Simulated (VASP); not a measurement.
# Ta5Si3N (P6_3/mcm) in VASP: single point with PBEsol

Aim: the single point of Ta5Si3N with PBEsol.

All numbers are computed with VASP 6.6.1; they aren't measurements. Logs are shortened: lines on timing, memory, paths and dates and some standing lists are left out, and cuts for length are marked.

**1. The cell of the first run**

The structure is hexagonal, space group P6_3/mcm (No. 193). Conventional cell: a = 7.281 Å, b = 7.281 Å, c = 5.217 Å, α = 90.00°, β = 90.00°, γ = 120.00°. Within 3.0 Å of Ta (site symmetry m2m) lie 2 N at 2.16 Å and 5 Si at 2.57 to 2.88 Å and 2 Ta at 2.99 Å. Ta (site symmetry 32) has 6 Si at 2.57 Å and 8 Ta at 2.61 to 3.13 Å within 3.4 Å. Si (site symmetry m2m) has 9 Ta at 2.57 to 2.88 Å and 2 Si at 2.95 Å and 2 N at 3.23 Å within 3.4 Å. Within 2.9 Å of N (site symmetry -3m) lie 6 Ta at 2.16 Å and 2 N at 2.61 Å.

**2. Single point, PBEsol (13.31 Å³/atom)**

File INCAR:

```
ALGO = Normal
EDIFF = 1E-6
ENCUT = 520
GGA = PS
ISIF = 2
ISMEAR = 0
LASPH = T
LCHARG = F
LREAL = Auto
LWAVE = F
NBANDS = 87
NELM = 60
PREC = Accurate
SIGMA = 0.1
```

File KPOINTS:

```
k-points
0
Gamma
  6 6 8
```

File POSCAR:

```
Ta5Si3N
1.0
    7.2808004959      0.0000000000      0.0000000000
   -3.6404002480      6.3053581893      0.0000000000
    0.0000000000      0.0000000000      5.2173259853
Ta Si N
10 6 2
Direct
    0.0000000000      0.7632141358      0.2500000000
    0.0000000000      0.2367858642      0.7500000000
    0.2367858642      0.2367858642      0.2500000000
    0.7632141358      0.7632141358      0.7500000000
    0.7632141358      0.0000000000      0.2500000000
    0.2367858642      0.0000000000      0.7500000000
    0.6666666667      0.3333333333      0.0000000000
    0.3333333333      0.6666666667      0.0000000000
    0.3333333333      0.6666666667      0.5000000000
    0.6666666667      0.3333333333      0.5000000000
    0.0000000000      0.4051429791      0.2500000000
    0.0000000000      0.5948570209      0.7500000000
    0.5948570209      0.5948570209      0.2500000000
    0.4051429791      0.4051429791      0.7500000000
    0.4051429791      0.0000000000      0.2500000000
    0.5948570209      0.0000000000      0.7500000000
    0.0000000000      0.0000000000      0.0000000000
    0.0000000000      0.0000000000      0.5000000000
```

Potentials or basis: VASP PAW PBE potentials, release 64 (Ta_pv, Si, N).

Launch:

```
> cat potpaw_PBE.64/Ta_pv/POTCAR potpaw_PBE.64/Si/POTCAR potpaw_PBE.64/N/POTCAR > POTCAR
> mpirun -np 1 vasp_std > vasp.out
```

OUTCAR:

```text
EDIFF = 1E-6
   ENCUT = 520
   GGA = PS
   ISIF = 2
   ISMEAR = 0
   LASPH = T
   LREAL = Auto
   NELM = 60
   PREC = Accurate

 ion  position               nearest neighbor table
   1  0.000  0.763  0.250-  17 2.16  18 2.16  15 2.57  13 2.57  11 2.61  12 2.88  12 2.88   3 2.99
                             5 2.99   6 3.13   6 3.13   4 3.13   4 3.13   9 3.13   8 3.13  10 3.13
   2  0.000  0.237  0.750-  17 2.16  18 2.16  16 2.57  14 2.57  12 2.61  11 2.88  11 2.88   4 2.99
                             6 2.99   5 3.13   5 3.13   3 3.13   3 3.13  10 3.13   7 3.13   8 3.13
   3  0.237  0.237  0.250-  17 2.16  18 2.16  15 2.57  11 2.57  13 2.61  14 2.88  14 2.88   1 2.99
                             5 2.99   6 3.13   6 3.13   2 3.13   2 3.13   9 3.13   8 3.13  10 3.13
   4  0.763  0.763  0.750-  17 2.16  18 2.16  16 2.57  12 2.57  14 2.61  13 2.88  13 2.88   2 2.99
                             6 2.99   5 3.13   5 3.13   1 3.13   1 3.13  10 3.13   7 3.13   8 3.13
   5  0.763  0.000  0.250-  17 2.16  18 2.16  11 2.57  13 2.57  15 2.61  16 2.88  16 2.88   3 2.99
                             1 2.99   2 3.13   2 3.13   4 3.13   4 3.13  10 3.13   7 3.13   8 3.13
   6  0.237  0.000  0.750-  17 2.16  18 2.16  12 2.57  14 2.57  16 2.61  15 2.88  15 2.88   4 2.99
                             2 2.99   1 3.13   1 3.13   3 3.13   3 3.13   9 3.13   8 3.13  10 3.13
   7  0.667  0.333  0.000-  16 2.57  11 2.57  15 2.57  12 2.57  13 2.57  14 2.57  10 2.61  10 2.61
                             5 3.13   2 3.13   1 3.13   6 3.13   4 3.13   3 3.13
   8  0.333  0.667  0.000-  15 2.57  12 2.57  16 2.57  11 2.57  14 2.57  13 2.57   9 2.61   9 2.61
                             6 3.13   1 3.13   2 3.13   5 3.13   3 3.13   4 3.13
   9  0.333  0.667  0.500-  15 2.57  12 2.57  16 2.57  11 2.57  14 2.57  13 2.57   8 2.61   8 2.61
                             6 3.13   1 3.13   2 3.13   5 3.13   3 3.13   4 3.13
  10  0.667  0.333  0.500-  16 2.57  11 2.57  15 2.57  12 2.57  13 2.57  14 2.57   7 2.61   7 2.61
                             5 3.13   2 3.13   1 3.13   6 3.13   4 3.13   3 3.13
  11  0.000  0.405  0.250-   5 2.57   3 2.57   7 2.57  10 2.57   9 2.57   8 2.57   1 2.61   2 2.88
                             2 2.88  12 2.95  12 2.95
  12  0.000  0.595  0.750-   6 2.57   4 2.57   8 2.57   9 2.57   7 2.57  10 2.57   2 2.61   1 2.88
                             1 2.88  11 2.95  11 2.95
  13  0.595  0.595  0.250-   5 2.57   1 2.57   7 2.57  10 2.57   9 2.57   8 2.57   3 2.61   4 2.88
                             4 2.88  14 2.95  14 2.95
  14  0.405  0.405  0.750-   6 2.57   2 2.57   8 2.57   9 2.57   7 2.57  10 2.57   4 2.61   3 2.88
                             3 2.88  13 2.95  13 2.95
  15  0.405  0.000  0.250-   1 2.57   3 2.57   8 2.57   9 2.57   7 2.57  10 2.57   5 2.61   6 2.88
                             6 2.88  16 2.95  16 2.95
  16  0.595  0.000  0.750-   2 2.57   4 2.57   7 2.57  10 2.57   9 2.57   8 2.57   6 2.61   5 2.88
                             5 2.88  15 2.95  15 2.95
  17  0.000  0.000  0.000-   3 2.16   4 2.16   1 2.16   2 2.16   5 2.16   6 2.16
  18  0.000  0.000  0.500-   3 2.16   4 2.16   1 2.16   2 2.16   5 2.16   6 2.16

  LATTYP: Found a hexagonal cell.
 ALAT       =     7.2808004959
 C/A-ratio  =     0.7165868627

  Lattice vectors:

 A1 = (   7.2808004959,   0.0000000000,   0.0000000000)
 A2 = (  -3.6404002480,   6.3053581893,   0.0000000000)
[... 183 lines left out ...]
  volume/ion in A,a.u.               =      13.31        89.80
  Fermi-wavevector in a.u.,A,eV,Ry     =   1.381709  2.611052 25.975166  1.909121
  Thomas-Fermi vector in A             =   2.506468
   LORBIT       =      0    0 simple, 1 ext, 2 COOP (PROOUT), +10 PAW based schemes
   GGA     = PS    functional components
   LHFCALC =     F    Hartree Fock is set to
   AEXX    =    0.0000 exact exchange contribution
   IVDW    =     0    specifies the selected vdW correction
   LEPSILON=     F    determine dielectric tensor
   LRPA    =     F    only Hartree local field effects (RPA)
 non-spin polarized calculation
 Gauss-broadening in eV      SIGMA  =   0.10
  energy-cutoff  :      520.00
  volume of cell :      239.52
 maximum number of plane-waves:      6505
   NGX = 27   NGY = 27   NGZ = 19

 number of electron     144.0000015 magnetization

 Free energy of the ion-electron system (eV)
  ---------------------------------------------------
  ext. energy  EPLUGINS =         0.00000000
  ---------------------------------------------------
  free energy    TOTEN  =      -190.50804009 eV

  energy without entropy =     -190.47883609  energy(sigma->0) =     -190.49343809

 E-fermi :   9.2164     XC(G=0): -13.0457

 val. band max:        9.1999408358   @ k =   0.3333   0.3333   0.3750
 cond. band min:       9.2244692029   @ k =   0.3333   0.1667   0.3750
 fundamental gap:      0.0245283671
 Fermi energy:         9.2164037701

 k-point     1 :       0.0000    0.0000    0.0000
  band No.  band energies     occupation
      1     -26.1562      2.00000
      2     -26.0598      2.00000
      3     -26.0456      2.00000
      4     -25.9039      2.00000
      5     -25.8423      2.00000
      6     -25.8423      2.00000
[... 2077 lines left out ...]
     83      11.1308      0.00000
     84      11.5585      0.00000

 [... further k-points ...]

 [bands above 84 left out]

------------------------ aborting loop because EDIFF is reached ----------------------------------------

  FORCE on cell =-STRESS in cart. coord.  units (eV):
  Direction    XX          YY          ZZ          XY          YZ          ZX
  --------------------------------------------------------------------------------------
  -------------------------------------------------------------------------------------
  Total       26.2235123     26.2235123     26.2201676     -0.0000000      0.0000000      0.0000000
  in kB      175.4141305    175.4141305    175.3917576     -0.0000000      0.0000000      0.0000000
  external PRESSURE =     175.4066729 kB  Pullay stress =       0.0000000 kB

 VOLUME and BASIS-vectors are now :
 -----------------------------------------------------------------------------
  energy-cutoff  :      520.00
  volume of cell :      239.52
      direct lattice vectors                 reciprocal lattice vectors
     7.280800496  0.000000000  0.000000000     0.137347535  0.079297636  0.000000000
    -3.640400248  6.305358189  0.000000000     0.000000000  0.158595272  0.000000000
     0.000000000  0.000000000  5.217325985     0.000000000  0.000000000  0.191669066

 POSITION                                       TOTAL-FORCE (eV/Angst)
 -----------------------------------------------------------------------------------
     -2.77840      4.81234      1.30433         0.015635     -0.027081      0.000000
     -0.86200      1.49302      3.91299        -0.015635      0.027081     -0.000000
      0.86200      1.49302      1.30433         0.015635      0.027081     -0.000000
      2.77840      4.81234      3.91299        -0.015635     -0.027081     -0.000000
      5.55681      0.00000      1.30433        -0.031270      0.000000     -0.000000
      1.72399      0.00000      3.91299         0.031270     -0.000000     -0.000000
[... 10 lines left out ...]
      0.00000      0.00000      0.00000         0.000000      0.000000     -0.000000
      0.00000      0.00000      2.60866         0.000000      0.000000     -0.000000
 -----------------------------------------------------------------------------------
    total drift:                                0.000000      0.000000      0.000000

  FREE ENERGIE OF THE ION-ELECTRON SYSTEM (eV)
  ---------------------------------------------------
  free  energy   TOTEN  =      -190.5080400940 eV

  energy  without entropy=     -190.4788360863  energy(sigma->0) =     -190.49343809
```

OSZICAR:

```text
N       E                     dE             d eps       ncg     rms          rms(c)
DAV:   1     0.139753896131E+04    0.13975E+04   -0.75795E+04  6090   0.170E+03
DAV:   2    -0.100890536373E+03   -0.14984E+04   -0.14489E+04  6592   0.494E+02
DAV:   3    -0.199869165622E+03   -0.98979E+02   -0.95111E+02  7508   0.111E+02
DAV:   4    -0.203135762368E+03   -0.32666E+01   -0.32036E+01  7324   0.179E+01
DAV:   5    -0.203217934846E+03   -0.82172E-01   -0.81760E-01  7404   0.267E+00    0.677E+01
DAV:   6    -0.191754893939E+03    0.11463E+02   -0.51343E+01  7677   0.268E+01    0.321E+01
DAV:   7    -0.190926086116E+03    0.82881E+00   -0.88153E+00  7437   0.106E+01    0.114E+01
DAV:   8    -0.190590823064E+03    0.33526E+00   -0.26593E+00  7638   0.968E+00    0.264E+00
DAV:   9    -0.190509657519E+03    0.81166E-01   -0.42370E-01  7429   0.266E+00    0.870E-01
DAV:  10    -0.190510888180E+03   -0.12307E-02   -0.11821E-01  7486   0.976E-01    0.514E-01
DAV:  11    -0.190507948967E+03    0.29392E-02   -0.18085E-02  7636   0.464E-01    0.331E-01
DAV:  12    -0.190508114851E+03   -0.16588E-03   -0.38141E-03  6924   0.218E-01    0.816E-02
DAV:  13    -0.190508043381E+03    0.71470E-04   -0.37051E-04  7172   0.760E-02    0.297E-02
DAV:  14    -0.190508042626E+03    0.75490E-06   -0.49676E-05  7604   0.243E-02    0.113E-02
DAV:  15    -0.190508040807E+03    0.18192E-05   -0.18177E-05  6964   0.134E-02    0.359E-03
DAV:  16    -0.190508040094E+03    0.71258E-06   -0.23358E-06  5124   0.524E-03
   1 F= -.19050804E+03 E0= -.19049344E+03  d E =-.292040E-01
```

It took 21 min on 1 thread of Intel Xeon Platinum 8488C (Sapphire Rapids), shared host; peak memory 0.62 GiB.

Results:

| Quantity | Value |
| --- | --- |
| Free energy | -190.5080 eV |
| Pressure | 17.5 GPa |
| Largest force | 0.031 eV/Å |
| Band gap on the k mesh | zero (bands 72 and 73 overlap by 1.93 eV) |

Forces on the atoms (eV/Å):
```
Ta   0.016 -0.027  0.000
Ta  -0.016  0.027  0.000
Ta   0.016  0.027  0.000
Ta  -0.016 -0.027  0.000
Ta  -0.031  0.000  0.000
Ta   0.031  0.000  0.000
Ta   0.000  0.000  0.000
Ta   0.000  0.000  0.000
Ta   0.000  0.000  0.000
Ta   0.000  0.000  0.000
Si  -0.002  0.003  0.000
Si   0.002 -0.003  0.000
Si  -0.002 -0.003  0.000
Si   0.002  0.003  0.000
Si   0.004  0.000  0.000
Si  -0.004  0.000  0.000
N    0.000  0.000  0.000
N    0.000  0.000  0.000
```

Levels at points of the mesh, in eV from the Fermi level:
| k point | band 69 | band 70 | band 71 | band 72 | band 73 | band 74 | band 75 | band 76 |
| --- | --- | --- | --- | --- | --- | --- | --- | --- |
| (0.00, 0.00, 0.00) | -0.91 | -0.91 | -0.34 | 1.18 | 1.18 | 1.29 | 1.38 | 1.38 |
| (0.50, 0.00, 0.00) | -1.63 | -0.88 | -0.36 | -0.34 | 0.14 | 0.33 | 0.55 | 0.98 |
| (0.00, 0.00, 0.50) | -0.25 | -0.25 | -0.25 | -0.25 | 0.09 | 0.09 | 0.92 | 0.92 |
| (0.50, 0.00, 0.50) | -0.67 | -0.67 | -0.58 | -0.58 | -0.03 | -0.03 | 0.35 | 0.35 |

Caveat: the cell stands under pressure; the PAW data sets were made with another functional, which shifts forces and pressure a little; spin-orbit coupling is left out, which moves the levels of the heavy elements.
